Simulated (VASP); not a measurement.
# Si (P6_3/mmc) in VASP: a series of runs, part 3 of 3

VASP 6.6.1.

## Step 6: Single point, PBE

INCAR reads:

```
ALGO = Normal ; EDIFF = 1E-7
ENCUT = 520 ; GGA = PE
ISIF = 2 ; ISMEAR = -1
LASPH = T ; LCHARG = T
LELF = T ; LREAL = F
LVHAR = T ; LWAVE = F
NBANDS = 11 ; NELM = 80
PREC = Accurate ; SIGMA = 0.1
```

KPOINTS reads:

```
k-points
0
Gamma
  16 16 8
```

POSCAR reads:

```
Si
1.0
    2.4684400000      0.0000000000      0.0000000000
   -1.2342200000      2.1377316600      0.0000000000
    0.0000000000      0.0000000000      4.0701891971
Si
2
Direct
    0.3333333333      0.6666666667      0.2500000000
    0.6666666667      0.3333333333      0.7500000000
```

Potentials or basis: VASP PAW PBE potentials, release 64 (Si).

The run is started by

```console
$ cat potpaw_PBE.64/Si/POTCAR > POTCAR
$ mpirun -np 1 vasp_std > vasp.out
```

OUTCAR:

```text
EDIFF = 1E-7
   ENCUT = 520
   GGA = PE
   ISIF = 2
   ISMEAR = -1
   LASPH = T
   LREAL = F
   NELM = 80
   PREC = Accurate

 ion  position               nearest neighbor table
   1  0.333  0.667  0.250-   2 2.48   2 2.48   2 2.48   2 2.48   2 2.48   2 2.48
   2  0.667  0.333  0.750-   1 2.48   1 2.48   1 2.48   1 2.48   1 2.48   1 2.48

  LATTYP: Found a hexagonal cell.
 ALAT       =     2.4684400000
 C/A-ratio  =     1.6488912824

  Lattice vectors:

 A1 = (   2.4684400000,   0.0000000000,   0.0000000000)
 A2 = (  -1.2342200000,   2.1377316600,   0.0000000000)
 A3 = (   0.0000000000,   0.0000000000,   4.0701891971)

Analysis of symmetry for initial positions (statically):
=====================================================================
 Subroutine PRICEL returns:
 Original cell was already a primitive cell.

 Routine SETGRP: Setting up the symmetry group for a
 hexagonal supercell.

 Subroutine GETGRP returns: Found 24 space group operations
 (whereof 12 operations were pure point group operations)
 out of a pool of 24 trial point group operations.

The static configuration has the point symmetry D_3d.
 The point group associated with its full space group is D_6h.

Analysis of symmetry for dynamics (positions and initial velocities):
=====================================================================
 Subroutine PRICEL returns:
 Original cell was already a primitive cell.

 Routine SETGRP: Setting up the symmetry group for a
 hexagonal supercell.

 Subroutine GETGRP returns: Found 24 space group operations
 (whereof 12 operations were pure point group operations)
 out of a pool of 24 trial point group operations.

The dynamic configuration has the point symmetry D_3d.
 The point group associated with its full space group is D_6h.

 Subroutine INISYM returns: Found 24 space group operations
 (whereof 12 operations are pure point group operations),
 and found     1 'primitive' translations

[... 119 lines left out ...]
   GGA     = PE    functional components
   LHFCALC =     F    Hartree Fock is set to
   AEXX    =    0.0000 exact exchange contribution
   IVDW    =     0    specifies the selected vdW correction
   LEPSILON=     F    determine dielectric tensor
   LRPA    =     F    only Hartree local field effects (RPA)
 non-spin polarized calculation
  energy-cutoff  :      520.00
  volume of cell :       21.48
 maximum number of plane-waves:       592
   NGX =  9   NGY =  9   NGZ = 15

 number of electron       8.0000001 magnetization

 Free energy of the ion-electron system (eV)
  ---------------------------------------------------
  ext. energy  EPLUGINS =         0.00000000
  ---------------------------------------------------
  free energy    TOTEN  =        -8.99749763 eV

  energy without entropy =       -8.97203071  energy(sigma->0) =       -8.98476417

 E-fermi :  14.5578     XC(G=0): -12.4412

 val. band max:       14.5378949688   @ k =   0.2500   0.0000   0.1250
 cond. band min:      14.5839170819   @ k =   0.4375   0.0625   0.1250
 fundamental gap:      0.0460221131
 Fermi energy:        14.5577901965

 k-point     1 :       0.0000    0.0000    0.0000
  band No.  band energies     occupation
      1      -2.9062      2.00000
      2       5.4889      2.00000
      3       5.8335      2.00000
      4      25.4035      0.00000
      5      25.4035      0.00000
      6      25.9556      0.00000
      7      25.9556      0.00000
      8      27.0260      0.00000
      9      29.7529      0.00000
     10      30.3384      0.00000
     11      31.8884      0.00000
[... 309 lines left out ...]
 k-point    24 :       0.2500    0.1875    0.0000
  band No.  band energies     occupation
      1       1.6237      2.00000
      2       9.6412      2.00000
      3       9.7500      2.00000
      4      11.5878      2.00000
      5      13.2475      2.00000
      6      18.8345      0.00000
      7      19.5928      0.00000
      8      21.4867      0.00000
      9      21.6417      0.00000
     10      29.1813      0.00000
     11      32.3386      0.00000

 [... further k-points ...]

------------------------ aborting loop because EDIFF is reached ----------------------------------------

  FORCE on cell =-STRESS in cart. coord.  units (eV):
  Direction    XX          YY          ZZ          XY          YZ          ZX
  --------------------------------------------------------------------------------------
  -------------------------------------------------------------------------------------
  Total        6.0710424      6.0710419      7.6966676      0.0000000      0.0000000      0.0000000
  in kB      452.8803575    452.8803204    574.1468048      0.0000000      0.0000000      0.0000000
  external PRESSURE =     493.3024942 kB  Pullay stress =       0.0000000 kB

 VOLUME and BASIS-vectors are now :
 -----------------------------------------------------------------------------
  energy-cutoff  :      520.00
  volume of cell :       21.48
      direct lattice vectors                 reciprocal lattice vectors
     2.468440000  0.000000000  0.000000000     0.405114161  0.233892780  0.000000000
    -1.234220000  2.137731660  0.000000000     0.000000000  0.467785559  0.000000000
     0.000000000  0.000000000  4.070189197     0.000000000  0.000000000  0.245688825

 POSITION                                       TOTAL-FORCE (eV/Angst)
 -----------------------------------------------------------------------------------
     -0.00000      1.42515      1.01755        -0.000000      0.000000      0.000000
      1.23422      0.71258      3.05264         0.000000     -0.000000      0.000000
 -----------------------------------------------------------------------------------
    total drift:                               -0.000000      0.000000     -0.000000

  FREE ENERGIE OF THE ION-ELECTRON SYSTEM (eV)
  ---------------------------------------------------
  free  energy   TOTEN  =        -8.9974976314 eV

  energy  without entropy=       -8.9720307068  energy(sigma->0) =       -8.98476417
```

OSZICAR:

```text
N       E                     dE             d eps       ncg     rms          rms(c)
DAV:   1     0.701523654207E+01    0.70152E+01   -0.37783E+03  3324   0.640E+02
DAV:   2    -0.870855200055E+01   -0.15724E+02   -0.15044E+02  4408   0.919E+01
DAV:   3    -0.906807800826E+01   -0.35953E+00   -0.35691E+00  4412   0.110E+01
DAV:   4    -0.906892660657E+01   -0.84860E-03   -0.84853E-03  3964   0.666E-01
DAV:   5    -0.906892858373E+01   -0.19772E-05   -0.19778E-05  4223   0.296E-02    0.670E+00
DAV:   6    -0.902455214827E+01    0.44376E-01   -0.60201E-03  3741   0.408E-01    0.376E+00
DAV:   7    -0.899775393931E+01    0.26798E-01   -0.12843E-02  3598   0.603E-01    0.215E-01
DAV:   8    -0.899750147669E+01    0.25246E-03   -0.14562E-04  4709   0.881E-02    0.310E-02
DAV:   9    -0.899749859939E+01    0.28773E-05   -0.33129E-06  3950   0.104E-02    0.265E-03
DAV:  10    -0.899749769944E+01    0.89995E-06   -0.40478E-08  3394   0.146E-03    0.212E-03
DAV:  11    -0.899749763137E+01    0.68064E-07   -0.27651E-09  2364   0.399E-04
   1 F= -.89974976E+01 E0= -.89847642E+01  d E =-.254669E-01
```

Wall time 15 s (1 thread of Intel Xeon Platinum 8488C (Sapphire Rapids), shared host); peak memory 0.14 GiB.

Results:

```
Free energy            : -8.9975 eV
Pressure               : 49.3 GPa
Band gap on the k mesh : none (metal or under the smearing width)
```

Caveat: the pressure on the cell as given is tens of GPa.
